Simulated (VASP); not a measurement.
# BaAlSiH (P3m1) in VASP: further runs

Aim: see how the results for BaAlSiH move with the level of theory and the settings. Levels: PBE, r2SCAN. Tasks: single point.

Everything below comes from runs of VASP 6.6.1. Logs are shortened: lines on timing, memory, paths and dates and some standing lists are left out, and cuts for length are marked.

## Step 1: Starting point

It takes space group P3m1 (No. 156, trigonal). Conventional cell: a = 4.334 Å, b = 4.334 Å, c = 5.263 Å, α = 90.00°, β = 90.00°, γ = 120.00°. Ba (site symmetry 3m) is surrounded by 3 H at 2.60 Å. Al (site symmetry 3m) is surrounded by 1 H at 1.74 Å. Si (site symmetry 3m) is surrounded by 3 Al at 2.54 Å. H (site symmetry 3m) has 1 Al at 1.74 Å as nearest neighbours.

The cell comes from a database or a generator and needn't be the stable form of this composition.

## Step 2: Single point, PBE

File INCAR:

```
SYSTEM = BaAlSiH
  PREC = Accurate
  ENCUT = 520
  EDIFF = 1E-6
  ISMEAR = 0
  SIGMA = 0.1
  LREAL = .False.
  LASPH = .True.
  NELM = 100
  ALGO = Normal
  ISIF = 2
  LWAVE = .False.
  LCHARG = .False.
  GGA = PE
  NBANDS = 17
```

File KPOINTS:

```
Automatic mesh
0
Gamma
  6 6 4
  0 0 0
```

File POSCAR:

```
BaAlSiH
1.0
    4.3342275204      0.0000000000      0.0000000000
   -2.1671137602      3.7535511384      0.0000000000
    0.0000000000      0.0000000000      5.2625520000
Ba Al Si H
1 1 1 1
Direct
    0.0000000000      0.0000000000      0.0004360000
    0.6666666700      0.3333333300      0.4652480000
    0.3333333300      0.6666666700      0.5423070000
    0.6666666700      0.3333333300      0.1349100000
```

Potentials or basis: VASP PAW PBE potentials, release 64 (Ba_sv, Al, Si, H).

Command:

```sh
cat potpaw_PBE.64/Ba_sv/POTCAR potpaw_PBE.64/Al/POTCAR potpaw_PBE.64/Si/POTCAR potpaw_PBE.64/H/POTCAR > POTCAR
mpirun -np 1 vasp_std > vasp.out
```

OUTCAR:

```text
SYSTEM = BaAlSiH
   PREC = Accurate
   ENCUT = 520
   EDIFF = 1E-6
   ISMEAR = 0
   LREAL = .False.
   LASPH = .True.
   NELM = 100
   ISIF = 2
   GGA = PE

 ion  position               nearest neighbor table
   1  0.000  0.000  0.000-   4 2.60   4 2.60   4 2.60   3 3.47   3 3.47   3 3.47   2 3.50   2 3.50
                             2 3.50   2 3.77   2 3.77   2 3.77   3 3.79   3 3.79   3 3.79
   2  0.667  0.333  0.465-   4 1.74   3 2.54   3 2.54   3 2.54   1 3.50   1 3.50   1 3.50   1 3.77
                             1 3.77   1 3.77
   3  0.333  0.667  0.542-   2 2.54   2 2.54   2 2.54   1 3.47   1 3.47   1 3.47   1 3.79   1 3.79
                             1 3.79
   4  0.667  0.333  0.135-   2 1.74   1 2.60   1 2.60   1 2.60

  LATTYP: Found a hexagonal cell.
 ALAT       =     4.3342275204
 C/A-ratio  =     1.2141845289

  Lattice vectors:

 A1 = (   4.3342275204,   0.0000000000,   0.0000000000)
 A2 = (  -2.1671137602,   3.7535511384,   0.0000000000)
 A3 = (   0.0000000000,   0.0000000000,   5.2625520000)

Analysis of symmetry for initial positions (statically):
=====================================================================
 Subroutine PRICEL returns:
 Original cell was already a primitive cell.

 Routine SETGRP: Setting up the symmetry group for a
 hexagonal supercell.

 Subroutine GETGRP returns: Found  6 space group operations
 (whereof  6 operations were pure point group operations)
 out of a pool of 24 trial point group operations.

The static configuration has the point symmetry C_3v.

Analysis of symmetry for dynamics (positions and initial velocities):
=====================================================================
 Subroutine PRICEL returns:
 Original cell was already a primitive cell.

 Routine SETGRP: Setting up the symmetry group for a
 hexagonal supercell.

 Subroutine GETGRP returns: Found  6 space group operations
 (whereof  6 operations were pure point group operations)
 out of a pool of 24 trial point group operations.

The dynamic configuration has the point symmetry C_3v.

 Subroutine INISYM returns: Found  6 space group operations
 (whereof  6 operations are pure point group operations),
 and found     1 'primitive' translations

----------------------------------------------------------------------------------------

                                     Primitive cell

  volume of cell :      85.6151

  direct lattice vectors                    reciprocal lattice vectors
     4.334227520  0.000000000  0.000000000     0.230721621  0.133207190  0.000000000
    -2.167113760  3.753551138  0.000000000     0.000000000  0.266414380  0.000000000
     0.000000000  0.000000000  5.262552000     0.000000000  0.000000000  0.190021875

  length of vectors
     4.334227520  4.334227520  5.262552000     0.266414380  0.266414380  0.190021875

  position of ions in fractional coordinates (direct lattice)
     0.000000000  0.000000000  0.000436000
     0.666666670  0.333333330  0.465248000
     0.333333330  0.666666670  0.542307000
     0.666666670  0.333333330  0.134910000

  ion indices of the primitive-cell ions
   primitive index   ion index
                 1           1
                 2           2
                 3           3
                 4           4

----------------------------------------------------------------------------------------

 KPOINTS: Automatic mesh

Automatic generation of k-mesh.
 Grid dimensions read from file:
 generate k-points for:    6    6    4

 Generating k-lattice:

  Cartesian coordinates                     Fractional coordinates (reciprocal lattice)
     0.038453604  0.022201198  0.000000000     0.166666667  0.000000000  0.000000000
     0.000000000  0.044402397  0.000000000     0.000000000  0.166666667  0.000000000
     0.000000000  0.000000000  0.047505469     0.000000000  0.000000000  0.250000000

  Length of vectors
     0.044402397  0.044402397  0.047505469

  Shift w.r.t. Gamma in fractional coordinates (k-lattice)
     0.000000000  0.000000000  0.000000000

 Subroutine IBZKPT returns following result:
 ===========================================

 Found     24 irreducible k-points:

 Following reciprocal coordinates:
            Coordinates               Weight
  0.000000  0.000000  0.000000      1.000000
  0.166667  0.000000  0.000000      6.000000
  0.333333  0.000000  0.000000      6.000000
  0.500000  0.000000  0.000000      3.000000
  0.166667  0.166667  0.000000      6.000000
  0.333333  0.166667  0.000000     12.000000
[... 16 lines left out ...]
  0.333333  0.166667  0.500000     12.000000
  0.333333  0.333333  0.500000      2.000000
   k-points           NKPTS =     24   k-points in BZ     NKDIM =     24   number of bands    NBANDS=     17
   number of dos      NEDOS =    301   number of ions     NIONS =      4
   total plane-waves  NPLWV =  40960
   dimension x,y,z NGX =    32 NGY =   32 NGZ =   40
   dimension x,y,z NGXF=    64 NGYF=   64 NGZF=   80
   ions per type =               1   1   1   1
   NGX,Y,Z   is equivalent  to a cutoff of  12.27, 12.27, 12.64 a.u.
   NGXF,Y,Z  is equivalent  to a cutoff of  24.55, 24.55, 25.27 a.u.
 SYSTEM =  BaAlSiH
   PREC   = accura    normal or accurate (medium, high low for compatibility)
   ISTART =      0    job   : 0-new  1-cont  2-samecut
   ICHARG =      2    charge: 1-file 2-atom 10-const
   ISPIN  =      1    spin polarized calculation?
   LNONCOLLINEAR =      F non collinear calculations
   LSORBIT =      F    spin-orbit coupling
   LASPH  =      T    aspherical Exc in radial PAW
   ENCUT  =  520.0 eV  38.22 Ry    6.18 a.u.   8.06  8.06  9.78*2*pi/ulx,y,z
   NELM   =    100;   NELMIN=  2; NELMDL= -5     # of ELM steps
   EDIFF  = 0.1E-05   stopping-criterion for ELM
   LREAL  =      F    real-space projection
   EDIFFG = 0.1E-04   stopping-criterion for IOM
   NSW    =      0    number of steps for IOM
   IBRION =     -1    ionic relax: 0-MD 1-quasi-New 2-CG
   NFREE  =      0    steps in history (QN), initial steepest desc. (CG)
   ISIF   =      2    stress and relaxation
   ISYM   =      2    0-nonsym 1-usesym 2-fastsym
   POTIM  = 0.5000    time-step for ionic-motion
   TEBEG  =    0.0;   TEEND  =   0.0 temperature during run
   PSTRESS=    0.0 pullay stress
   NELECT =      18.0000    total number of electrons
   NUPDOWN=      -1.0000    fix difference up-down
   EMIN   =  10.00;   EMAX   =-10.00  energy-range for DOS
   EFERMI =   0.00;   METHOD = LEGACY
   ISMEAR =     0;   SIGMA  =   0.10  broadening in eV -4-tet -1-fermi 0-gaus
   EFERMI_NEDOS =   21; number of points for ismear=-14 and -15
   IALGO  =     38    algorithm
   IMIX   =      4    mixing-type and parameters
     AMIX     =   0.40;   BMIX     =  1.00
     AMIX_MAG =   1.60;   BMIX_MAG =  1.00
  volume/ion in A,a.u.               =      21.40       144.44
  Fermi-wavevector in a.u.,A,eV,Ry     =   0.973454  1.839562 12.893058  0.947613
  Thomas-Fermi vector in A             =   2.103835
   LORBIT       =      0    0 simple, 1 ext, 2 COOP (PROOUT), +10 PAW based schemes
   GGA     = PE    functional components
   LHFCALC =     F    Hartree Fock is set to
   AEXX    =    0.0000 exact exchange contribution
   IVDW    =     0    specifies the selected vdW correction
   LEPSILON=     F    determine dielectric tensor
   LRPA    =     F    only Hartree local field effects (RPA)
 non-spin polarized calculation
 Gauss-broadening in eV      SIGMA  =   0.10
  energy-cutoff  :      520.00
  volume of cell :       85.62
 maximum number of plane-waves:      2320
   NGX = 17   NGY = 17   NGZ = 19

 number of electron      18.0000002 magnetization

 Free energy of the ion-electron system (eV)
  ---------------------------------------------------
  ext. energy  EPLUGINS =         0.00000000
  ---------------------------------------------------
  free energy    TOTEN  =       -16.19336850 eV

  energy without entropy =      -16.19336849  energy(sigma->0) =      -16.19336850

 E-fermi :   4.0193     XC(G=0):  -9.1184

 val. band max:        3.6476533573   @ k =   0.0000   0.0000   0.5000
 cond. band min:       4.4045169374   @ k =   0.5000   0.0000   0.0000
 fundamental gap:      0.7568635801
 Fermi energy:         4.0193125864

 k-point     1 :       0.0000    0.0000    0.0000
  band No.  band energies     occupation
      1     -23.6718      2.00000
      2      -9.0475      2.00000
      3      -8.6886      2.00000
      4      -8.6886      2.00000
      5      -5.0427      2.00000
      6      -0.4047      2.00000
[... 9 lines left out ...]
     16       8.0946      0.00000
     17       8.1469      0.00000

 k-point     2 :       0.1667    0.0000    0.0000
  band No.  band energies     occupation
      1     -23.6600      2.00000
      2      -9.0173      2.00000
      3      -8.8785      2.00000
      4      -8.7213      2.00000
      5      -4.7115      2.00000
      6      -0.5731      2.00000
[... 9 lines left out ...]
     16       8.7304      0.00000
     17       8.7808      0.00000

 k-point     3 :       0.3333    0.0000    0.0000
  band No.  band energies     occupation
      1     -23.6362      2.00000
      2      -9.2230      2.00000
      3      -8.9419      2.00000
      4      -8.7854      2.00000
      5      -3.8857      2.00000
      6      -1.2887      2.00000
[... 9 lines left out ...]
     16      10.3623      0.00000
     17      10.7193      0.00000

 k-point     4 :       0.5000    0.0000    0.0000
  band No.  band energies     occupation
      1     -23.6242      2.00000
      2      -9.3733      2.00000
      3      -8.9079      2.00000
      4      -8.8167      2.00000
      5      -3.1120      2.00000
      6      -2.0922      2.00000
[... 9 lines left out ...]
     16      11.5868      0.00000
     17      11.9805      0.00000
[... 343 lines left out ...]
      1     -23.6399      2.00000
      2      -9.1241      2.00000
      3      -9.0553      2.00000
      4      -8.7933      2.00000
      5      -3.8750      2.00000
      6      -1.0216      2.00000
[... 9 lines left out ...]
     16       9.8239      0.00000
     17      10.3380      0.00000

 k-point    23 :       0.3333    0.1667    0.5000
  band No.  band energies     occupation
      1     -23.6221      2.00000
      2      -9.2464      2.00000
      3      -9.0114      2.00000
      4      -8.8942      2.00000
      5      -3.4423      2.00000
      6      -1.5861      2.00000
[... 9 lines left out ...]
     16       9.8065      0.00000
     17      10.1660      0.00000

 k-point    24 :       0.3333    0.3333    0.5000
  band No.  band energies     occupation
      1     -23.6162      2.00000
      2      -9.1828      2.00000
      3      -9.0580      2.00000
      4      -8.9805      2.00000
      5      -3.0470      2.00000
      6      -2.1445      2.00000
[... 9 lines left out ...]
     16       8.9263      0.00000
     17       9.5094      0.00000

------------------------ aborting loop because EDIFF is reached ----------------------------------------

  FORCE on cell =-STRESS in cart. coord.  units (eV):
  Direction    XX          YY          ZZ          XY          YZ          ZX
  --------------------------------------------------------------------------------------
  -------------------------------------------------------------------------------------
  Total        0.0189246      0.0189246     -0.1193960     -0.0000000      0.0000000      0.0000000
  in kB        0.3541502      0.3541502     -2.2343438     -0.0000000      0.0000000      0.0000000
  external PRESSURE =      -0.5086811 kB  Pullay stress =       0.0000000 kB

 VOLUME and BASIS-vectors are now :
 -----------------------------------------------------------------------------
  energy-cutoff  :      520.00
  volume of cell :       85.62
      direct lattice vectors                 reciprocal lattice vectors
     4.334227520  0.000000000  0.000000000     0.230721621  0.133207190  0.000000000
    -2.167113760  3.753551138  0.000000000     0.000000000  0.266414380  0.000000000
     0.000000000  0.000000000  5.262552000     0.000000000  0.000000000  0.190021875

 POSITION                                       TOTAL-FORCE (eV/Angst)
 -----------------------------------------------------------------------------------
      0.00000      0.00000      0.00229        -0.000000      0.000000      0.016679
      2.16711      1.25118      2.44839         0.000000      0.000000      0.005425
     -0.00000      2.50237      2.85392         0.000000     -0.000000      0.013048
      2.16711      1.25118      0.70997        -0.000000     -0.000000     -0.035152
 -----------------------------------------------------------------------------------
    total drift:                                0.000001     -0.000000      0.000022

  FREE ENERGIE OF THE ION-ELECTRON SYSTEM (eV)
  ---------------------------------------------------
  free  energy   TOTEN  =       -16.1933684955 eV

  energy  without entropy=      -16.1933684947  energy(sigma->0) =      -16.19336850
```

Wall time 34 s (1 thread of Intel Xeon Platinum 8375C at 2.90GHz (Ice Lake), shared host); peak memory 0.21 GiB.

Results:

- Free energy: -16.1934 eV
- Pressure: -0.1 GPa
- Largest force: 0.035 eV/Å
- Band gap on the k mesh: 0.76 eV, indirect (least direct gap 1.27 eV)

Forces in eV/Å, atoms in the order of the input:
```
Ba   0.000  0.000  0.017
Al   0.000  0.000  0.005
Si   0.000  0.000  0.013
H    0.000  0.000 -0.035
```

Stress tensor (GPa, compression positive):
```
 0.04  0.00  0.00
 0.00  0.04  0.00
 0.00  0.00 -0.22
```

Levels at points of the mesh, in eV from the valence-band top:
```tsv
k point	band 7	band 8	band 9	band 10	band 11	band 12
(0.00, 0.00, 0.00)	-0.76	-0.45	-0.45	1.36	3.19	3.19
(0.50, 0.00, 0.00)	-3.03	-1.11	-0.52	0.76	2.38	2.98
(0.00, 0.00, 0.50)	-0.11	-0.11	0.00	1.80	1.89	1.89
(0.50, 0.00, 0.50)	-3.21	-1.57	-0.75	1.64	3.35	3.95
```

Caveat: spin-orbit coupling is left out, which moves the levels of the heavy elements.

## Step 3: Single point, r2SCAN

File POSCAR:

```
BaAlSiH
1.0
    4.3342275204      0.0000000000      0.0000000000
   -2.1671137602      3.7535511384      0.0000000000
    0.0000000000      0.0000000000      5.2625520000
Ba Al Si H
1 1 1 1
Direct
    0.8660000000      0.3760000000      0.7924360000
    1.5326666667      0.7093333333      1.2572480000
    1.1993333333      1.0426666667      1.3343070000
    1.5326666667      0.7093333333      0.9269100000
```

File INCAR.step1:

```
SYSTEM = BaAlSiH
ALGO     = Normal         ! electronic algorithm
EDIFF    = 1E-4           ! SCF threshold, eV
ENCUT    = 520            ! plane-wave cutoff, eV
GGA      = PE             ! functional
ISMEAR   = 0              ! smearing method
LASPH    = .True.         ! aspherical terms in the spheres
LCHARG   = .False.        ! write CHGCAR
LREAL    = .False.        ! projectors in reciprocal space
LWAVE    = .True.         ! write WAVECAR
NBANDS   = 17             ! bands
NELM     = 100            ! most SCF steps
PREC     = Accurate       ! precision mode
SIGMA    = 0.1            ! smearing width, eV
```

File INCAR.step2:

```
SYSTEM = BaAlSiH
ALGO     = Normal         ! electronic algorithm
EDIFF    = 1E-6           ! SCF threshold, eV
ENCUT    = 520            ! plane-wave cutoff, eV
ISIF     = 2              ! what is computed and relaxed
ISMEAR   = 0              ! smearing method
ISTART   = 1            
LASPH    = .True.         ! aspherical terms in the spheres
LCHARG   = .False.        ! write CHGCAR
LMIXTAU  = .True.       
LREAL    = .False.        ! projectors in reciprocal space
LWAVE    = .False.        ! write WAVECAR
METAGGA  = R2SCAN         ! meta-GGA
NBANDS   = 17             ! bands
NELM     = 100            ! most SCF steps
PREC     = Accurate       ! precision mode
SIGMA    = 0.1            ! smearing width, eV
```

File KPOINTS:

```
k-points
0
Gamma
  3 3 1
  0 0 0
```

Potentials or basis: VASP PAW PBE potentials, release 64 (Ba_sv, Al, Si, H).

Command:

```sh
cat potpaw_PBE.64/Ba_sv/POTCAR potpaw_PBE.64/Al/POTCAR potpaw_PBE.64/Si/POTCAR potpaw_PBE.64/H/POTCAR > POTCAR
cp INCAR.step1 INCAR
mpirun -np 1 vasp_std > vasp.out
cp INCAR.step2 INCAR
mpirun -np 1 vasp_std > vasp.out
```

It took 57 s on 1 thread of Intel Xeon Platinum 8375C at 2.90GHz (Ice Lake), shared host; peak memory 0.21 GiB.

Results (log left out):

| Item | Value |
| --- | --- |
| Free energy | -46.9183 eV |
| Pressure | -1.4 GPa |
| Largest force | 0.198 eV/Å |
| Band gap on the k mesh | 1.79 eV, indirect (least direct gap 1.96 eV) |

Forces in eV/Å, atoms in the order of the input:
```
Ba   0.000  0.000  0.074
Al   0.000  0.000  0.061
Si   0.000  0.000 -0.198
H    0.000  0.000  0.063
```

Stress tensor (GPa, compression positive):
```
-4.52  0.00  0.00
 0.00 -4.52  0.00
 0.00  0.00  4.99
```

Levels at points of the mesh, in eV from the valence-band top:
| k point | band 5 | band 6 | band 7 | band 8 | band 9 | band 10 | band 11 | band 12 | band 13 | band 14 |
| --- | --- | --- | --- | --- | --- | --- | --- | --- | --- | --- |
| (0.00, 0.00, 0.00) | -8.61 | -3.89 | -0.38 | 0.00 | 0.00 | 2.09 | 3.91 | 3.91 | 4.84 | 4.84 |

Caveat: the k mesh is coarse (spacing up to 1.19 Å⁻¹), so the values aren't converged; the PAW data sets were made with another functional, which shifts forces and pressure a little; spin-orbit coupling is left out, which moves the levels of the heavy elements; an odd mesh through Γ misses points on the zone boundary, where band edges often lie. r2SCAN opens gaps a little over a GGA but as a rule still falls short of measured ones.

## Step 4: Single point, PBE

File INCAR:

```
SYSTEM = BaAlSiH
ALGO = Normal
EDIFF = 1E-6
ENCUT = 520
GGA = PE
ISIF = 2
ISMEAR = 0
LASPH = .TRUE.
LCHARG = .FALSE.
LREAL = .FALSE.
LWAVE = .FALSE.
NBANDS = 17
NELM = 100
PREC = Accurate
SIGMA = 0.1
```

File KPOINTS:

```
Automatic mesh
0
Gamma
  3 3 2
  0 0 0.5
```

File POSCAR:

```
BaAlSiH
1.0
    4.3342275204      0.0000000000      0.0000000000
   -2.1671137602      3.7535511384      0.0000000000
    0.0000000000      0.0000000000      5.2625520000
Ba Al Si H
1 1 1 1
Direct
    0.0000000000      0.0000000000      0.0004360000
    0.6666666667      0.3333333333      0.4652480000
    0.3333333333      0.6666666667      0.5423070000
    0.6666666667      0.3333333333      0.1349100000
```

Command:

```sh
cat potpaw_PBE.64/Ba_sv/POTCAR potpaw_PBE.64/Al/POTCAR potpaw_PBE.64/Si/POTCAR potpaw_PBE.64/H/POTCAR > POTCAR
mpirun -np 1 vasp_std > vasp.out
```

Wall time 13 s (1 thread of Intel Xeon Platinum 8375C at 2.90GHz (Ice Lake), shared host); peak memory 0.19 GiB.

Results (log left out):

```
Free energy            : -15.9904 eV
Pressure               : -0.1 GPa
Largest force          : 0.119 eV/Å
Band gap on the k mesh : 1.21 eV, indirect (least direct gap 1.32 eV)
```

Forces on the atoms (eV/Å):
```
Ba   0.000  0.000  0.100
Al   0.000  0.000  0.009
Si   0.000  0.000 -0.119
H    0.000  0.000  0.010
```

Stress tensor (GPa, compression positive):
```
 0.61  0.00  0.00
 0.00  0.61  0.00
 0.00  0.00 -1.39
```

Levels at points of the mesh, in eV from the valence-band top:
| k point | band 5 | band 6 | band 7 | band 8 | band 9 | band 10 | band 11 | band 12 | band 13 | band 14 |
| --- | --- | --- | --- | --- | --- | --- | --- | --- | --- | --- |
| (0.00, 0.00, 0.25) | -8.02 | -4.29 | -0.13 | 0.00 | 0.00 | 1.86 | 2.59 | 2.59 | 3.54 | 3.54 |

Caveat: the k mesh is coarse (spacing up to 0.60 Å⁻¹), so the values aren't converged; spin-orbit coupling is left out, which moves the levels of the heavy elements.

[end of part 1 of 2]
